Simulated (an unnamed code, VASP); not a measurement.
# Cross-check of CsI between VASP and the unnamed code

One calculation is typed for both programs; each brings its own data sets and cutoff. How far apart do they land? The cell is taken from a series of VASP runs on this material, whose earlier steps may have relaxed, scaled or displaced it; both programs get it as it stands.

Main program and level: unnamed code; plane waves, with VASP 6.6.1 beside it; relaxation of cell and atoms at LDA.

### Step 1. The starting structure

Symmetry: Pm-3m, No. 221, cubic system. Conventional cell: a = 4.407 Å, b = 4.407 Å, c = 4.407 Å, α = 90.00°, β = 90.00°, γ = 90.00°. Nearest to Cs lie 8 I at 3.82 Å. Nearest to I lie 8 Cs at 3.82 Å. Farther neighbours and most contacts between anions are not listed.

Coordinates:

```xyz
2
Lattice="4.4073 0.0000 0.0000 0.0000 4.4073 0.0000 0.0000 0.0000 4.4073" Properties=species:S:1:pos:R:3 pbc="T T T"
Cs    0.0000    0.0000    0.0000
I     2.2037    2.2037    2.2037
```

### Step 2. VASP: relaxation of cell and atoms, LDA

The relaxed volume is the usual yardstick between codes: its relative difference is about their pressure difference at one cell divided by the bulk modulus.

Lines of VASP's logs that name or quote its potential files are left out.

INCAR reads:

```
SYSTEM = CsI
PREC = Accurate
ENCUT = 450
EDIFF = 1E-06
NELM = 100
ISMEAR = 0
SIGMA = 0.03
LREAL = .FALSE.
ALGO = Normal
GGA = CA
NBANDS = 14
LORBIT = 11
LWAVE = .FALSE.
LCHARG = .FALSE.
KPAR = 4
IBRION = 2
NSW = 50
ISIF = 3
EDIFFG = -0.01
```

POSCAR reads:

```
CsI
1.0
    4.4073153893      0.0000000000      0.0000000000
    0.0000000000      4.4073153893      0.0000000000
    0.0000000000      0.0000000000      4.4073153893
Cs I
1 1
Direct
    0.0000000000      0.0000000000      0.0000000000
    0.5000000000      0.5000000000      0.5000000000
```

KPOINTS reads:

```
Automatic mesh
0
Gamma
6 6 6
0 0 0
```

Potentials, in the order of the species: Cs_sv and I (LDA family, release 64).

The run is started by

```bash
$ mpirun -np 4 vasp_std
```

Numbers of over 12 decimals in the logs are rounded to 6 here.

The log of the run:

```text
[banner, memory and clock lines left out]
running    4 mpi-ranks, on    1 nodes
 distrk:  each k-point on    1 cores,    4 groups
 distr:  one band on    1 cores,    1 groups

 POSCAR found type information on POSCAR CsI
 POSCAR found :  2 types and       2 ions
 LDA part: xc-table for (Slater(with rela. corr.)+CA(PZ))
 , standard interpolation
 POSCAR, INCAR and KPOINTS ok, starting setup
 FFT: planning ... GRIDC
 FFT: planning ... GRID_SOFT
 FFT: planning ... GRID
 WAVECAR not read
 entering main loop
       N       E                     dE             d eps       ncg     rms          rms(c)
DAV:   1     0.790294576036E+02    0.79029E+02   -0.59066E+03   560   0.862E+02
DAV:   2    -0.135730774199E+00   -0.79165E+02   -0.73777E+02   804   0.143E+02
DAV:   3    -0.623766188375E+01   -0.61019E+01   -0.60792E+01   752   0.444E+01
DAV:   4    -0.631805703942E+01   -0.80395E-01   -0.80387E-01   690   0.611E+00
DAV:   5    -0.631871973283E+01   -0.66269E-03   -0.66265E-03   758   0.518E-01    0.170E+00
DAV:   6    -0.621367754976E+01    0.10504E+00   -0.84460E-02   656   0.159E+00    0.119E+00
DAV:   7    -0.618778740011E+01    0.25890E-01   -0.69781E-02   698   0.140E+00    0.473E-01
DAV:   8    -0.618731628739E+01    0.47111E-03   -0.75120E-03   572   0.468E-01    0.103E-01
DAV:   9    -0.618720568234E+01    0.11061E-03   -0.24525E-04   742   0.118E-01    0.516E-02
DAV:  10    -0.618722300868E+01   -0.17326E-04   -0.12610E-04   674   0.498E-02    0.205E-02
DAV:  11    -0.618721609087E+01    0.69178E-05   -0.48400E-05   662   0.373E-02    0.447E-03
DAV:  12    -0.618721493351E+01    0.11574E-05   -0.31244E-06   636   0.115E-02    0.126E-03
DAV:  13    -0.618721493061E+01    0.29054E-08   -0.49223E-07   322   0.370E-03
   1 F= -.61872149E+01 E0= -.61872149E+01  d E =-.618721E+01
 curvature:   0.00 expect dE= 0.000E+00 dE for cont linesearch  0.000E+00
 trial: gam= 0.00000 g(F)=  0.000E+00 g(S)=  0.593E-06 ort = 0.000E+00 (trialstep = 0.100E+01)
 search vector abs. value=  0.593E-06
 reached required accuracy - stopping structural energy minimisation
```

Hardware: 4 MPI ranks of AMD EPYC 7R43 (Zen 3), shared host.

Parts of OUTCAR (step 2):

```text
ion  position               nearest neighbor table
   1  0.000  0.000  0.000-
   2  0.500  0.500  0.500-

  LATTYP: Found a simple cubic cell.
 ALAT       =     4.4073153893

 Subroutine GETGRP returns: Found 48 space group operations
 (whereof 48 operations were pure point group operations)

The static configuration has the point symmetry O_h .

 Found     20 irreducible k-points:

   k-points           NKPTS =     20   k-points in BZ     NKDIM =     20   number of bands    NBANDS=     14

   dimension x,y,z NGX =    30 NGY =   30 NGZ =   30
   dimension x,y,z NGXF=    60 NGYF=   60 NGZF=   60

   ENCUT  =  450.0 eV  33.07 Ry    5.75 a.u.   7.62  7.62  7.62*2*pi/ulx,y,z

   NELECT =      16.0000    total number of electrons

 k-points in reciprocal lattice and weights: Automatic mesh
   0.00000000  0.00000000  0.00000000       0.005
   0.16666667  0.00000000  0.00000000       0.028
   0.33333333  0.00000000  0.00000000       0.028
   0.50000000  0.00000000  0.00000000       0.014
   0.16666667  0.16666667  0.00000000       0.056
   0.33333333  0.16666667  0.00000000       0.111
   0.50000000  0.16666667  0.00000000       0.056
   0.33333333  0.33333333  0.00000000       0.056
   0.50000000  0.33333333  0.00000000       0.056
[...]
0.50000000  0.50000000  0.33333333       0.028
   0.50000000  0.50000000  0.50000000       0.005

 average (electrostatic) potential at core
       1 -47.3175       2 -93.2123

 E-fermi :   1.5222

 k-point     1 :       0.0000    0.0000    0.0000
  band No.  band energies     occupation
    ...
      4      -5.5666      2.00000
      5      -5.5666      2.00000
      6       1.2881      2.00000
      7       1.2881      2.00000
      8       1.2881      2.00000
      9       5.1289      0.00000
     10       5.1289      0.00000
     11       5.2802      0.00000
     12       9.2523      0.00000
     13       9.2523      0.00000
    ...

 k-point     2 :       0.1667    0.0000    0.0000
  band No.  band energies     occupation
    ...
      4      -5.5414      2.00000
      5      -5.5414      2.00000
      6       0.6845      2.00000
      7       1.2251      2.00000
      8       1.2251      2.00000
      9       5.3105      0.00000
     10       5.7293      0.00000
     11       6.0866      0.00000
     12       9.1547      0.00000
     13       9.1547      0.00000
    ...

 k-point     3 :       0.3333    0.0000    0.0000
  band No.  band energies     occupation
    ...
      4      -5.4897      2.00000
      5      -5.4897      2.00000
      6      -0.1911      2.00000
      7       1.0951      2.00000
      8       1.0951      2.00000
      9       5.8133      0.00000
     10       7.1062      0.00000
     11       7.5694      0.00000
     12       8.7616      0.00000
     13       9.2152      0.00000
    ...

  Total        0.0028631      0.0028631      0.0028631      0.0000000      0.0000000      0.0000000
  in kB        0.0535824      0.0535824      0.0535824      0.0000000      0.0000000      0.0000000
  external PRESSURE =       0.0535824 kB  Pullay stress =       0.0000000 kB

  energy-cutoff  :      450.00
  volume of cell :       85.61
      direct lattice vectors                 reciprocal lattice vectors
     4.407315389  0.000000000  0.000000000     0.226895493  0.000000000  0.000000000
     0.000000000  4.407315389  0.000000000     0.000000000  0.226895493  0.000000000
     0.000000000  0.000000000  4.407315389     0.000000000  0.000000000  0.226895493

 POSITION                                       TOTAL-FORCE (eV/Angst)
 -----------------------------------------------------------------------------------
      0.00000      0.00000      0.00000         0.000000      0.000000      0.000000
      2.20366      2.20366      2.20366         0.000000      0.000000      0.000000
 -----------------------------------------------------------------------------------
    total drift:                                0.000000     -0.000000     -0.000000

  FREE ENERGIE OF THE ION-ELECTRON SYSTEM (eV)
  ---------------------------------------------------
  free  energy   TOTEN  =        -6.1872149306 eV

  energy  without entropy=       -6.1872149306  energy(sigma->0) =       -6.18721493

 reached required accuracy - stopping structural energy minimisation

 total charge
# of ion       s       p       d       tot
------------------------------------------
    1        1.835   4.676   0.042   6.554
    2        1.501   2.838   0.003   4.343
--------------------------------------------------
tot          3.336   7.514   0.046  10.896

[... 3 further parts left out ...]
```

CONTCAR:

```
CsI
   1.00000000000000
     4.4073153892999999    0.0000000000000000    0.0000000000000000
     0.0000000000000000    4.4073153892999999    0.0000000000000000
     0.0000000000000000    0.0000000000000000    4.4073153892999999
  Cs              I
     1     1
Direct
     0.0000000000000000    0.0000000000000000    0.0000000000000000
     0.5000000000000000    0.5000000000000000    0.5000000000000000
```

### Step 3. The unnamed code: relaxation of cell and atoms, LDA

The unnamed code runs on its default PAW (the set named soft_2) files.

The same cell, functional (in two slightly different forms), mesh and smearing now go to the unnamed code, which takes its cutoff from its data sets.

input.yaml reads:

```yaml
crystal:
  lattice:
    - [4.4073153893, 0.0, 0.0]
    - [0.0, 4.4073153893, 0.0]
    - [0.0, 0.0, 4.4073153893]
  atoms:
    - { symbol: Cs, position: [0.0, 0.0, 0.0] }
    - { symbol: I, position: [0.5, 0.5, 0.5] }
hamiltonian:
  xc: lda
  pseudopotentials: { kind: paw }
kpoints:
  mp_grid: { grid: [6, 6, 6] }
scf:
  occupations: { method: gaussian, width: 0.03 }
relax:
  f_tol: 0.01
  max_steps: 60
  cell: { stress_tol: 0.05 }
output:
  forces: true
  stress: true
  write_density: true
  write_potential: true
  elf: true
  volumetric_format: npy
```

The run is started by

```bash
$ dft run input.yaml --threads 4 --pin off --max-ram 9216MiB --backend cpu --events-out ev --progress --plain --runs-dir out
```

The log of the run:

```text
Engine: dft, aarch64-unknown-linux-gnu
Pseudopotentials: kind: paw
Pseudopotential: Cs, paw, valence charge 9, recommended cutoff 420 eV (normal), Cs.paw
Pseudopotential: I, paw, valence charge 17, recommended cutoff 420 eV (normal), I.paw
Functional definition: SPW92
  exchange = slater_x
  correlation = pw_c
Crystal: 2 atoms, lattice volume = 85.610 Å³
Basis set: ecut = 420 eV, 1743 PW (Γ)
Bands: 17, of which v1, the nominal top of the filled ones, is band 13 counted from 1 (12 counted from 0)
Symmetry: 48 space group operations
Space group: Pm-3m (ITA 221), of the structure as read, at distance tolerance 4.4e-5 Å
k-points: 20 of 216
Non-local potential: Cs, projectors of the file, l = 0: 3, l = 1: 2, l = 2: 2, l = 3: 2
Non-local potential: I, projectors of the file, l = 0: 2, l = 1: 2, l = 2: 2, l = 3: 2
PAW form: soft (Blöchl's): semilocal exchange-correlation on the pseudo side does not see the compensation charge
PAW frozen core: Cs, regenerated for the run's functional, and the local potential with it (the file was generated under x = pbe(κ = 0.804, μ = 0.219515), c = pbe(β = 0.066725))
PAW frozen core: I, regenerated for the run's functional, and the local potential with it (the file was generated under x = pbe(κ = 0.804, μ = 0.219515), c = pbe(β = 0.066725))
PAW one-centre angular grid: Cs, 194 points (default); XC on 64 Gauss nodes
PAW one-centre angular grid: I, 590 points (default); XC on 64 Gauss nodes
Initial density: superposition of atomic densities (neutral atoms: chi_scale 0, normalization atom), corrected by the library's trained network
Initial wavefunctions: pseudopotential atomic-orbital guess
Functional: x = slater, c = lda
SCF iter   1: F=—  HF=-12863.905415 eV  |F-HF|=—  |Δ(HF+E_count)|=         —  Δρ=3.75e-3  dr2=5.99e-3  ethr=1.77e-3  ⟨swp⟩=7.6  Hψ=1997  notcnv=0
preconditioner: auto → Resta (q_TF=auto, 2.237 Å⁻¹)  ε∞=2.9  [insulator: Δε(μ)=3.784 eV  Ē_g=10.859 eV  σ=0.030 eV  W_gap=1.00  n_scr=18 (ndim 8)  ℏωp=15.0 eV  f_vac=0.001  D(μ)=0.00/eV (n_scr^D=0)  ε∞_Penn≈2.9]
SCF iter   2: F=—  HF=-12863.904333 eV  |F-HF|=—  |Δ(HF+E_count)|=   1.08e-3  Δρ=2.04e-3  dr2=1.98e-3  ethr=2.30e-5  ⟨swp⟩=2.2  Hψ=700  notcnv=0
SCF iter   3: F=—  HF=-12863.904339 eV  |F-HF|=—  |Δ(HF+E_count)|=   6.39e-6  Δρ=2.20e-4  dr2=4.27e-5  ethr=7.63e-6  ⟨swp⟩=2.5  Hψ=580  notcnv=0
SCF iter   4: F=—  HF=-12863.904342 eV  |F-HF|=—  |Δ(HF+E_count)|=   2.74e-6  Δρ=1.04e-4  dr2=1.64e-5  ethr=1.64e-7  ⟨swp⟩=2.0  Hψ=600  notcnv=0
SCF iter   5: F=—  HF=-12863.904333 eV  |F-HF|=—  |Δ(HF+E_count)|=   9.17e-6  Δρ=2.35e-5  dr2=7.52e-7  ethr=6.30e-8  ⟨swp⟩=2.0  Hψ=600  notcnv=0
SCF iter   6: F=-12863.904333 eV  HF=-12863.904333 eV  |F-HF|=1.07e-7  |Δ(HF+E_count)|=   1.73e-8  Δρ=8.01e-6  dr2=9.65e-8  ethr=3.85e-10  ⟨swp⟩=9.3  Hψ=2209  notcnv=0
SCF 1 converged in 6 iterations: F = -12863.904333 eV  dr2 = 9.65e-8
  Residual-converged pass: ⟨swp⟩=1.1  Hψ=421  notcnv=0  max |occ|·‖R‖ = 7.1e-9 eV (tolerance 1.0e-8 eV)  dr2=9.65e-8  dr2_onsite=3.16e-8  max |Δocc| = 0.0e0
  greatest PAW one-centre occupation: 1.000 electrons in one spin orbital (limit 2), on the I atom at site 1 (counted from 0), in its partial waves of l = 2
relax step   1: F+E_penalty+E_count = -12863.90433266 eV  Δ(F+E_penalty+E_count) = +0.000e0 eV  max|allowed force component| = 2.120e-29 eV/Å  Δτ_max = 0.0000 Å  P = -0.069 GPa  Ω = 85.610 Å³  (6 SCF iters, dr2 threshold 1.00e-7 eV, accepted)
[...]
relax step   2: F+E_penalty+E_count = -12863.90439974 eV  Δ(F+E_penalty+E_count) = -6.708e-5 eV  max|allowed force component| = 9.647e-30 eV/Å  Δτ_max = 0.0000 Å  P = -0.037 GPa  Ω = 85.450 Å³  energy of the carried Pulay correction = +1.441e-5 eV  (4 SCF iters, dr2 threshold 1.18e-8 eV, accepted)
[...]
relax step   3: F+E_penalty+E_count = -12863.90439710 eV  Δ(F+E_penalty+E_count) = +2.645e-6 eV  max|allowed force component| = 3.320e-30 eV/Å  Δτ_max = 0.0000 Å  P = -0.037 GPa  Ω = 85.450 Å³  stress off target by 3.71e-2 GPa  SCF on the basis re-selected at this cell (its energy is not comparable with the rows above)  (4 SCF iters)
basis re-selected at this cell: Δ(F+E_penalty+E_count) = +2.645e-6 eV, ΔP = +0.000 GPa vs the last step (what re-selecting the basis moved, of the pressure what is left beyond the Pulay correction that the steps carried, after the strain that the cell walked since its last selection, with what the two solves' SCF thresholds leave and, on support functions, any second-order correction that the steps lacked; it is no m [...]
SCF converged after 4 iterations
Free energy (F): -12863.904397 eV
Harris-Foulkes:  -12863.904397 eV  (|F-HF|=3.64e-12)
Internal energy: -12863.904397 eV  (E = F + TS)
E sigma→0 (E₀):  -12863.904397 eV
Fermi energy:    6.654857 eV
--- Per-component energies (eV) ---
  E_band       = -415.185828
  E_kinetic    = 333.806093
  E_local      = -2332.860400  (includes V_loc(G=0)·N_el)
  E_nonlocal   = -52.574432
  E_hartree    = 1168.690582
  E_xc         = -301.336279
  E_vxc        = -256.903666  (∫ρ·V_xc dr)
  E_paw        = -9563.526114  (= ΣΔE_a)
  E_vpaw       = -444.034550  (= ΣTr[D̂ρ^β])
  E_aug_tail   = 0.000064  (compensation charges beyond the density's cutoff)
  E_ewald      = -2117.155682
  E_core_change = 1.051771  (= ΣΔE_core)
  E_smearing   = -0.000000  (= −TS)
  E_closure    = 0.000000  (closes the sum)
  Σ components = -12863.904397   (vs F -12863.904397, Δ=0.00e0)
--- Forces (eV/Å), atoms counted from 1 ---
  atom   1  Cs     0.00000000     0.00000000     0.00000000
  atom   2  I     -0.00000000    -0.00000000    -0.00000000
  max |Σ_I F_I| component: 6.26e-30 eV/Å
--- Stress (GPa, compression-positive) ---
       -0.037077      -0.000000      -0.000000
       -0.000000      -0.037077      -0.000000
       -0.000000      -0.000000      -0.037077
  P = ⅓ Tr σ = -0.0371 GPa (-0.371 kbar)
--- Band table (eV; the first three rows and the last of 20) ---
  k-point 0: bands = [... 9 lower, -2.1487, 4.6926, 4.6926, 4.6926, 8.5590, 8.5590, 8.6818, 12.7104]
  k-point 1: bands = [... 9 lower, -2.1234, 4.0904, 4.6313, 4.6313, 8.7387, 9.1493, 9.4942, 12.5861]
  k-point 2: bands = [... 9 lower, -2.0715, 3.2167, 4.5045, 4.5045, 9.2389, 10.5213, 10.9815, 12.0718]
  k-point 19: bands = [... 9 lower, -2.5021, 3.1212, 3.1212, 3.1212, 12.1176, 12.1176, 12.1176, 13.0494]
--- Relaxed structure (2 steps of the walk, 2 accepted, 1 SCFs on fresh bases) ---
  F+E_penalty+E_count = -12863.90439710 eV   max|allowed force component| = 3.320e-30 eV/Å   (the final SCF, on the basis selected at the relaxed cell)
  cell:  # Å, volume = 85.4496 Å³
    - [4.404568, 0, 0]
    - [0, 4.404568, 0]
    - [0, 0, 4.404568]
  atoms:
    - { symbol: Cs, position: [0, 0, 0] }
    - { symbol: I, position: [0.5, 0.5, 0.5] }
```

It took 1.4 s on 4 threads of Arm Neoverse V2, shared host; peak memory 0.38 GiB; 4.5 s of CPU time.

### Step 4. Comparison

Known differences besides the potentials themselves: the two LDA forms differ slightly; both relaxations stop at a tolerance, which leaves soft axes loose, and VASP keeps its plane-wave basis; the data sets hold 26 valence electrons in the unnamed code (default PAW (the set named soft_2) files) and 16 in VASP; the cutoff is 420 eV in the unnamed code and 450 eV in VASP; VASP's log shows a relativistic correction to its local exchange, the unnamed code's none; the unnamed code adds a Pulay correction to the stress that steers its cell, VASP none. Total energies have different zeros and are not compared.

Compared:

```tsv
quantity	unnamed code	VASP	difference
volume (Å³)	85.45	85.61	-0.19 %
edge a after relaxation, in the typed setting (Å)	4.405	4.407	-0.06 %
```

The walks stopped with -0.04 GPa left in the unnamed code and 0.01 GPa in VASP; each walk ends within a tolerance, so the volume difference is uncertain by about these residues over the bulk modulus, most in soft cells.

### Step 5. Outcome

```yaml
difference_in_volume_relaxation_of_cell_and_atoms_lda: -0.19 %
```

**Reading.** The difference in volume is -0.19 % (relaxation of cell and atoms, LDA), within the 1.2 % picked in this series as the mark of a large difference, as far as the stopping tolerances let one tell. Such differences can come from data sets, numerical settings and the points named under the comparisons, not from the functional's error against experiment.

[Lines on the potential files, build, host, timing and source positions are cut from VASP's logs without a mark.]

[Logs are printed without paths, hosts, clocks, repeated set-up lines and the standing remarks that a program may print on its own settings, such as how far it seeks lower states.]

[Hosts, paths, dates, database ids (printed as entryN), source tags and the programs' standing remarks are cut or masked in the printed files.]
